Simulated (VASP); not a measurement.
# HfOs (Pm-3m) in VASP: further runs, part 2 of 3

VASP 6.6.1. The steps go on from the part before.

## 3. Single point, PBEsol

This run uses another cell than the first one, of 16.12 Å³/atom.

INCAR reads:

```
PREC = Accurate ; ENCUT = 600
EDIFF = 1E-6 ; ISMEAR = -1
SIGMA = 0.1 ; LREAL = False
LASPH = True ; NELM = 120
ALGO = Normal ; ISIF = 2
LWAVE = False ; LCHARG = False
GGA = PS ; NBANDS = 16
GGA_COMPAT = False
```

KPOINTS reads:

```
Automatic mesh
0
Gamma
  14 14 14
```

POSCAR reads:

```
HfOs
1.0
    3.1829118799      0.0000000000      0.0000000000
    0.0000000000      3.1829118799      0.0000000000
    0.0000000000      0.0000000000      3.1829118799
Hf Os
1 1
Direct
    0.0000000000      0.0000000000      0.0000000000
    0.5000000000      0.5000000000      0.5000000000
```

Potentials or basis: VASP PAW PBE potentials, release 64 (Hf_pv, Os).

Command:

```console
cat potpaw_PBE.64/Hf_pv/POTCAR potpaw_PBE.64/Os/POTCAR > POTCAR
mpirun -np 1 vasp_std > vasp.out
```

OUTCAR:

```text
PREC = Accurate
   ENCUT = 600
   EDIFF = 1E-6
   ISMEAR = -1
   LREAL = False
   LASPH = True
   NELM = 120
   ISIF = 2
   GGA = PS

 ion  position               nearest neighbor table
   1  0.000  0.000  0.000-   2 2.76   2 2.76   2 2.76   2 2.76   2 2.76   2 2.76   2 2.76   2 2.76

   2  0.500  0.500  0.500-   1 2.76   1 2.76   1 2.76   1 2.76   1 2.76   1 2.76   1 2.76   1 2.76

  LATTYP: Found a simple cubic cell.
 ALAT       =     3.1829118799

  Lattice vectors:

 A1 = (   3.1829118799,   0.0000000000,   0.0000000000)
 A2 = (   0.0000000000,   3.1829118799,   0.0000000000)
 A3 = (   0.0000000000,   0.0000000000,   3.1829118799)

Analysis of symmetry for initial positions (statically):
=====================================================================
 Subroutine PRICEL returns:
 Original cell was already a primitive cell.

 Routine SETGRP: Setting up the symmetry group for a
 simple cubic supercell.

 Subroutine GETGRP returns: Found 48 space group operations
 (whereof 48 operations were pure point group operations)
 out of a pool of 48 trial point group operations.

The static configuration has the point symmetry O_h .

[... 159 lines left out ...]

 E-fermi :   7.4528     XC(G=0): -13.1498

 val. band max:        7.3717705917   @ k =   0.5000   0.3571   0.0714
 cond. band min:       7.4705450567   @ k =   0.3571   0.0714   0.0000
 fundamental gap:      0.0987744650
 Fermi energy:         7.4528380400

 k-point     1 :       0.0000    0.0000    0.0000
  band No.  band energies     occupation
      1     -22.6545      2.00000
      2     -22.6545      2.00000
      3     -22.6545      2.00000
      4      -1.8335      2.00000
      5       1.7571      2.00000
      6       1.7571      2.00000
[... 433 lines left out ...]
      3     -22.6234      2.00000
      4       1.2031      2.00000
      5       2.7474      2.00000
      6       4.1171      2.00000
[... 8 lines left out ...]
     15      14.3021      0.00000
     16      19.5471      0.00000

 [... further k-points ...]

------------------------ aborting loop because EDIFF is reached ----------------------------------------

  FORCE on cell =-STRESS in cart. coord.  units (eV):
  Direction    XX          YY          ZZ          XY          YZ          ZX
  --------------------------------------------------------------------------------------
  -------------------------------------------------------------------------------------
  Total        1.8579673      1.8579673      1.8579673      0.0000000      0.0000000      0.0000000
  in kB       92.3155376     92.3155376     92.3155376      0.0000000      0.0000000      0.0000000
  external PRESSURE =      92.3155376 kB  Pullay stress =       0.0000000 kB

 VOLUME and BASIS-vectors are now :
 -----------------------------------------------------------------------------
  energy-cutoff  :      600.00
  volume of cell :       32.25
      direct lattice vectors                 reciprocal lattice vectors
     3.182911880  0.000000000  0.000000000     0.314177721  0.000000000  0.000000000
     0.000000000  3.182911880  0.000000000     0.000000000  0.314177721  0.000000000
     0.000000000  0.000000000  3.182911880     0.000000000  0.000000000  0.314177721

 POSITION                                       TOTAL-FORCE (eV/Angst)
 -----------------------------------------------------------------------------------
      0.00000      0.00000      0.00000         0.000000      0.000000      0.000000
      1.59146      1.59146      1.59146         0.000000      0.000000      0.000000
 -----------------------------------------------------------------------------------
    total drift:                                0.000000      0.000000      0.000000

  FREE ENERGIE OF THE ION-ELECTRON SYSTEM (eV)
  ---------------------------------------------------
  free  energy   TOTEN  =       -24.1187878167 eV

  energy  without entropy=      -24.1094985518  energy(sigma->0) =      -24.11414318
```

OSZICAR:

```text
N       E                     dE             d eps       ncg     rms          rms(c)
DAV:   1     0.784782471523E+02    0.78478E+02   -0.10002E+04  3840   0.121E+03
DAV:   2    -0.214802509413E+02   -0.99958E+02   -0.90785E+02  4440   0.307E+02
DAV:   3    -0.250432275412E+02   -0.35630E+01   -0.34904E+01  5016   0.432E+01
DAV:   4    -0.250749297088E+02   -0.31702E-01   -0.31696E-01  4424   0.477E+00
DAV:   5    -0.250753711503E+02   -0.44144E-03   -0.44143E-03  5104   0.459E-01    0.750E+01
DAV:   6    -0.243828542021E+02    0.69252E+00   -0.10108E+00  5320   0.728E+00    0.399E+01
DAV:   7    -0.242231573880E+02    0.15970E+00   -0.88200E-01  4968   0.679E+00    0.136E+01
DAV:   8    -0.241226535462E+02    0.10050E+00   -0.31869E-01  5152   0.442E+00    0.176E+00
DAV:   9    -0.241189330792E+02    0.37205E-02   -0.25717E-02  4952   0.127E+00    0.100E+00
DAV:  10    -0.241187862712E+02    0.14681E-03   -0.52035E-04  4784   0.182E-01    0.750E-02
DAV:  11    -0.241187891348E+02   -0.28636E-05   -0.16426E-05  4952   0.346E-02    0.136E-01
DAV:  12    -0.241187877707E+02    0.13641E-05   -0.64417E-06  5256   0.194E-02    0.101E-02
DAV:  13    -0.241187878167E+02   -0.46023E-07   -0.29112E-07  2696   0.429E-03
   1 F= -.24118788E+02 E0= -.24114143E+02  d E =-.928926E-02
```

Run time: 53 s. Hardware: 1 thread of Intel Xeon Platinum 8259CL at 2.50GHz (Skylake/Cascade Lake), shared host; peak memory 0.22 GiB.

Results:

| Item | Value |
| --- | --- |
| Free energy | -24.1188 eV |
| Pressure | 9.2 GPa |
| Band gap on the k mesh | zero (bands 9 and 10 overlap by 1.56 eV) |

Caveat: the cell stands under pressure; the PAW data sets were made with another functional, which shifts forces and pressure a little; spin-orbit coupling is left out, which moves the levels of the heavy elements.

## 4. Single point, PBEsol

This run uses another cell than the first one, of 16.30 Å³/atom.

INCAR reads:

```
SYSTEM = HfOs
ALGO = Normal
EDIFF = 1E-6
ENCUT = 600
GGA = PS
GGA_COMPAT = .False.
ISIF = 2
ISMEAR = -1
LASPH = .True.
LCHARG = .True.
LELF = .True.
LREAL = .False.
LVHAR = .True.
LWAVE = .False.
NBANDS = 16
NELM = 120
PREC = Accurate
SIGMA = 0.1
```

KPOINTS reads:

```
k-points
0
Gamma
  14 14 14
  0 0 0
```

POSCAR reads:

```
HfOs
1.0
    3.1945788717      0.0000000000      0.0000000000
    0.0000000000      3.1945788717      0.0000000000
    0.0000000000      0.0000000000      3.1945788717
Hf Os
1 1
Direct
    0.0000000000      0.0000000000      0.0000000000
    0.5000000000      0.5000000000      0.5000000000
```

Potentials or basis: VASP PAW PBE potentials, release 64 (Hf_pv, Os).

Command:

```console
cat potpaw_PBE.64/Hf_pv/POTCAR potpaw_PBE.64/Os/POTCAR > POTCAR
mpirun -np 1 vasp_std > vasp.out
```

OUTCAR:

```text
SYSTEM = HfOs
   EDIFF = 1E-6
   ENCUT = 600
   GGA = PS
   ISIF = 2
   ISMEAR = -1
   LASPH = .True.
   LREAL = .False.
   NELM = 120
   PREC = Accurate

 ion  position               nearest neighbor table
   1  0.000  0.000  0.000-   2 2.77   2 2.77   2 2.77   2 2.77   2 2.77   2 2.77   2 2.77   2 2.77

   2  0.500  0.500  0.500-   1 2.77   1 2.77   1 2.77   1 2.77   1 2.77   1 2.77   1 2.77   1 2.77

  LATTYP: Found a simple cubic cell.
 ALAT       =     3.1945788717

  Lattice vectors:

 A1 = (   3.1945788717,   0.0000000000,   0.0000000000)
 A2 = (   0.0000000000,   3.1945788717,   0.0000000000)
 A3 = (   0.0000000000,   0.0000000000,   3.1945788717)

Analysis of symmetry for initial positions (statically):
=====================================================================
 Subroutine PRICEL returns:
 Original cell was already a primitive cell.

 Routine SETGRP: Setting up the symmetry group for a
 simple cubic supercell.

 Subroutine GETGRP returns: Found 48 space group operations
 (whereof 48 operations were pure point group operations)
 out of a pool of 48 trial point group operations.

The static configuration has the point symmetry O_h .

Analysis of symmetry for dynamics (positions and initial velocities):
=====================================================================
 Subroutine PRICEL returns:
 Original cell was already a primitive cell.

 Routine SETGRP: Setting up the symmetry group for a
 simple cubic supercell.

 Subroutine GETGRP returns: Found 48 space group operations
 (whereof 48 operations were pure point group operations)
 out of a pool of 48 trial point group operations.

The dynamic configuration has the point symmetry O_h .

 Subroutine INISYM returns: Found 48 space group operations
 (whereof 48 operations are pure point group operations),
 and found     1 'primitive' translations

----------------------------------------------------------------------------------------

                                     Primitive cell

  volume of cell :      32.6017

  direct lattice vectors                    reciprocal lattice vectors
     3.194578872  0.000000000  0.000000000     0.313030305  0.000000000  0.000000000
     0.000000000  3.194578872  0.000000000     0.000000000  0.313030305  0.000000000
     0.000000000  0.000000000  3.194578872     0.000000000  0.000000000  0.313030305

  length of vectors
     3.194578872  3.194578872  3.194578872     0.313030305  0.313030305  0.313030305

  position of ions in fractional coordinates (direct lattice)
     0.000000000  0.000000000  0.000000000
     0.500000000  0.500000000  0.500000000

  ion indices of the primitive-cell ions
   primitive index   ion index
                 1           1
                 2           2

----------------------------------------------------------------------------------------

 KPOINTS: k-points

Automatic generation of k-mesh.
 Grid dimensions read from file:
 generate k-points for:   14   14   14

 Generating k-lattice:

  Cartesian coordinates                     Fractional coordinates (reciprocal lattice)
     0.022359308  0.000000000  0.000000000     0.071428571  0.000000000  0.000000000
     0.000000000  0.022359308  0.000000000     0.000000000  0.071428571  0.000000000
     0.000000000  0.000000000  0.022359308     0.000000000  0.000000000  0.071428571

  Length of vectors
     0.022359308  0.022359308  0.022359308

  Shift w.r.t. Gamma in fractional coordinates (k-lattice)
     0.000000000  0.000000000  0.000000000

 Subroutine IBZKPT returns following result:
 ===========================================

 Found    120 irreducible k-points:

 Following reciprocal coordinates:
            Coordinates               Weight
  0.000000  0.000000  0.000000      1.000000
  0.071429  0.000000  0.000000      6.000000
  0.142857  0.000000  0.000000      6.000000
  0.214286  0.000000  0.000000      6.000000
  0.285714  0.000000  0.000000      6.000000
  0.357143  0.000000  0.000000      6.000000
[... 16 lines left out ...]
  0.285714  0.214286  0.000000     24.000000
  0.357143  0.214286  0.000000     24.000000
 [... further k-points ...]
   k-points           NKPTS =    120   k-points in BZ     NKDIM =    120   number of bands    NBANDS=     16
   number of dos      NEDOS =    301   number of ions     NIONS =      2
   total plane-waves  NPLWV =  21952
   dimension x,y,z NGX =    28 NGY =   28 NGZ =   28
   dimension x,y,z NGXF=    56 NGYF=   56 NGZF=   56
   ions per type =               1   1
   NGX,Y,Z   is equivalent  to a cutoff of  14.57, 14.57, 14.57 a.u.
   NGXF,Y,Z  is equivalent  to a cutoff of  29.14, 29.14, 29.14 a.u.
 SYSTEM =  HfOs
   PREC   = accura    normal or accurate (medium, high low for compatibility)
   ISTART =      0    job   : 0-new  1-cont  2-samecut
   ICHARG =      2    charge: 1-file 2-atom 10-const
   ISPIN  =      1    spin polarized calculation?
   LNONCOLLINEAR =      F non collinear calculations
   LSORBIT =      F    spin-orbit coupling
   LASPH  =      T    aspherical Exc in radial PAW
   ENCUT  =  600.0 eV  44.10 Ry    6.64 a.u.   6.38  6.38  6.38*2*pi/ulx,y,z
   NELM   =    120;   NELMIN=  2; NELMDL= -5     # of ELM steps
   EDIFF  = 0.1E-05   stopping-criterion for ELM
   LREAL  =      F    real-space projection
   EDIFFG = 0.1E-04   stopping-criterion for IOM
   NSW    =      0    number of steps for IOM
   IBRION =     -1    ionic relax: 0-MD 1-quasi-New 2-CG
   NFREE  =      0    steps in history (QN), initial steepest desc. (CG)
   ISIF   =      2    stress and relaxation
   ISYM   =      2    0-nonsym 1-usesym 2-fastsym
   POTIM  = 0.5000    time-step for ionic-motion
   TEBEG  =    0.0;   TEEND  =   0.0 temperature during run
   PSTRESS=    0.0 pullay stress
   NELECT =      18.0000    total number of electrons
   NUPDOWN=      -1.0000    fix difference up-down
   EMIN   =  10.00;   EMAX   =-10.00  energy-range for DOS
   EFERMI =   0.00;   METHOD = LEGACY
   ISMEAR =    -1;   SIGMA  =   0.10  broadening in eV -4-tet -1-fermi 0-gaus
   EFERMI_NEDOS =   21; number of points for ismear=-14 and -15
   IALGO  =     38    algorithm
   IMIX   =      4    mixing-type and parameters
     AMIX     =   0.40;   BMIX     =  1.00
     AMIX_MAG =   1.60;   BMIX_MAG =  1.00
  volume/ion in A,a.u.               =      16.30       110.00
  Fermi-wavevector in a.u.,A,eV,Ry     =   1.343029  2.537957 24.541194  1.803727
  Thomas-Fermi vector in A             =   2.471136
   LORBIT       =      0    0 simple, 1 ext, 2 COOP (PROOUT), +10 PAW based schemes
   GGA     = PS    functional components
   LHFCALC =     F    Hartree Fock is set to
   AEXX    =    0.0000 exact exchange contribution
   IVDW    =     0    specifies the selected vdW correction
   LEPSILON=     F    determine dielectric tensor
   LRPA    =     F    only Hartree local field effects (RPA)
 non-spin polarized calculation
  energy-cutoff  :      600.00
  volume of cell :       32.60
 maximum number of plane-waves:      1108
 NGX is ok and might be reduce to    28
   NGX = 13   NGY = 13   NGZ = 13

 number of electron      18.0000000 magnetization

 Free energy of the ion-electron system (eV)
  ---------------------------------------------------
  ext. energy  EPLUGINS =         0.00000000
  ---------------------------------------------------
  free energy    TOTEN  =       -24.13593811 eV

  energy without entropy =      -24.12683060  energy(sigma->0) =      -24.13138435

 E-fermi :   7.3358     XC(G=0): -13.0913

 val. band max:        7.2332923287   @ k =   0.5000   0.3571   0.0714
 cond. band min:       7.3608640121   @ k =   0.5000   0.3571   0.0000
 fundamental gap:      0.1275716834
 Fermi energy:         7.3358337598

 k-point     1 :       0.0000    0.0000    0.0000
  band No.  band energies     occupation
      1     -22.8016      2.00000
      2     -22.8016      2.00000
      3     -22.8016      2.00000
      4      -1.8905      2.00000
      5       1.7277      2.00000
      6       1.7277      2.00000
[... 8 lines left out ...]
     15      15.7749      0.00000
     16      15.7749      0.00000
[... 419 lines left out ...]
 k-point    24 :       0.3571    0.2143    0.0000
  band No.  band energies     occupation
      1     -23.1587      2.00000
      2     -22.9485      2.00000
      3     -22.7713      2.00000
      4       1.1250      2.00000
      5       2.6904      2.00000
      6       4.0407      2.00000
[... 8 lines left out ...]
     15      14.1033      0.00000
     16      19.2832      0.00000

 [... further k-points ...]

------------------------ aborting loop because EDIFF is reached ----------------------------------------

  FORCE on cell =-STRESS in cart. coord.  units (eV):
  Direction    XX          YY          ZZ          XY          YZ          ZX
  --------------------------------------------------------------------------------------
  -------------------------------------------------------------------------------------
  Total        1.2571999      1.2571999      1.2571999      0.0000000      0.0000000      0.0000000
  in kB       61.7837207     61.7837207     61.7837207      0.0000000      0.0000000      0.0000000
  external PRESSURE =      61.7837207 kB  Pullay stress =       0.0000000 kB

 VOLUME and BASIS-vectors are now :
 -----------------------------------------------------------------------------
  energy-cutoff  :      600.00
  volume of cell :       32.60
      direct lattice vectors                 reciprocal lattice vectors
     3.194578872  0.000000000  0.000000000     0.313030305  0.000000000  0.000000000
     0.000000000  3.194578872  0.000000000     0.000000000  0.313030305  0.000000000
     0.000000000  0.000000000  3.194578872     0.000000000  0.000000000  0.313030305

 POSITION                                       TOTAL-FORCE (eV/Angst)
 -----------------------------------------------------------------------------------
      0.00000      0.00000      0.00000         0.000000      0.000000      0.000000
      1.59729      1.59729      1.59729         0.000000      0.000000      0.000000
 -----------------------------------------------------------------------------------
    total drift:                               -0.000000      0.000000      0.000000

  FREE ENERGIE OF THE ION-ELECTRON SYSTEM (eV)
  ---------------------------------------------------
  free  energy   TOTEN  =       -24.1359381095 eV

  energy  without entropy=      -24.1268305951  energy(sigma->0) =      -24.13138435
```

OSZICAR:

```text
N       E                     dE             d eps       ncg     rms          rms(c)
DAV:   1     0.774698128695E+02    0.77470E+02   -0.10139E+04  3840   0.122E+03
DAV:   2    -0.215416853069E+02   -0.99011E+02   -0.89617E+02  4440   0.302E+02
DAV:   3    -0.250731257661E+02   -0.35314E+01   -0.34602E+01  4944   0.432E+01
DAV:   4    -0.251039040947E+02   -0.30778E-01   -0.30769E-01  4456   0.472E+00
DAV:   5    -0.251043222639E+02   -0.41817E-03   -0.41815E-03  5144   0.447E-01    0.739E+01
DAV:   6    -0.244025531349E+02    0.70177E+00   -0.10333E+00  5280   0.735E+00    0.392E+01
DAV:   7    -0.242455574548E+02    0.15700E+00   -0.91292E-01  4992   0.686E+00    0.137E+01
DAV:   8    -0.241400033659E+02    0.10555E+00   -0.33562E-01  5120   0.450E+00    0.176E+00
DAV:   9    -0.241360920091E+02    0.39114E-02   -0.26842E-02  5008   0.130E+00    0.983E-01
DAV:  10    -0.241359363199E+02    0.15569E-03   -0.56385E-04  4848   0.187E-01    0.725E-02
DAV:  11    -0.241359391886E+02   -0.28687E-05   -0.17126E-05  4888   0.351E-02    0.124E-01
DAV:  12    -0.241359380475E+02    0.11411E-05   -0.60195E-06  5344   0.189E-02    0.103E-02
DAV:  13    -0.241359381095E+02   -0.62017E-07   -0.26793E-07  2656   0.414E-03
   1 F= -.24135938E+02 E0= -.24131384E+02  d E =-.910751E-02
```

stdout:

```text
POSCAR found type information on POSCAR HfOs
 POSCAR found :  2 types and       2 ions
 scaLAPACK will be used
 -----------------------------------------------------------------------------
|                                                                             |
|                                                                             |
|     You enforced a specific xc type in the INCAR file but a different       |
|     I HOPE YOU KNOW WHAT YOU ARE DOING!                                     |
|                                                                             |
 -----------------------------------------------------------------------------

 LDA part: xc-table for (Slater+PW92), standard interpolation
 POSCAR, INCAR and KPOINTS ok, starting setup
 FFT: planning ... GRIDC
 FFT: planning ... GRID_SOFT
 FFT: planning ... GRID
 WAVECAR not read
 entering main loop
```

It took 54 s on 1 thread of Intel Xeon Platinum 8259CL at 2.50GHz (Skylake/Cascade Lake), shared host; peak memory 0.22 GiB.

What came out:

```
Free energy            : -24.1359 eV
Pressure               : 6.2 GPa
Band gap on the k mesh : zero (bands 9 and 10 overlap by 1.53 eV)
```

Caveat: the cell stands under pressure; the PAW data sets were made with another functional, which shifts forces and pressure a little; spin-orbit coupling is left out, which moves the levels of the heavy elements.

(Part 2 of 3 ends here.)

The gap in the log of VASP goes by the Fermi energy; the results here count the filled bands.